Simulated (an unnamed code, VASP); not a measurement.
**InAg3 in VASP and in the unnamed code**

```
In Ag
1.0
     4.14400    0.00000    0.00000
     0.00000    4.14400    0.00000
     0.00000    0.00000    4.14400
In Ag
1 3
Cartesian
  0.0000 0.0000 0.0000
  0.0000 2.0720 2.0720
  2.0720 0.0000 2.0720
  2.0720 2.0720 0.0000
```

Alike in both runs: task electric field gradients; functional PBE; k mesh 9 × 9 × 9; occupations fermi-dirac, width 0.05 eV; no spin polarisation.

|  | VASP | unnamed code |
| --- | --- | --- |
| version | VASP 6.6.1 | unnamed code |
| potentials or method | VASP PAW PBE potentials, release 64 (In_d, Ag), cutoff 520 eV | all-electron PAW with datasets made for the crystal, scalar-relativistic |

|  | VASP | unnamed code | unnamed code less VASP |
| --- | --- | --- | --- |
| pressure (GPa) | 6.3 | 6.3 | +0.06 |
| Vzz of the field gradient on the site that differs most (V/Å²) | -23.6 | -36.3 | -12.72 |

The unnamed code ran all-electron here, so the differences hold the error of VASP's frozen core and of both bases. The unnamed code warned: «gradients_without_spin_orbit».
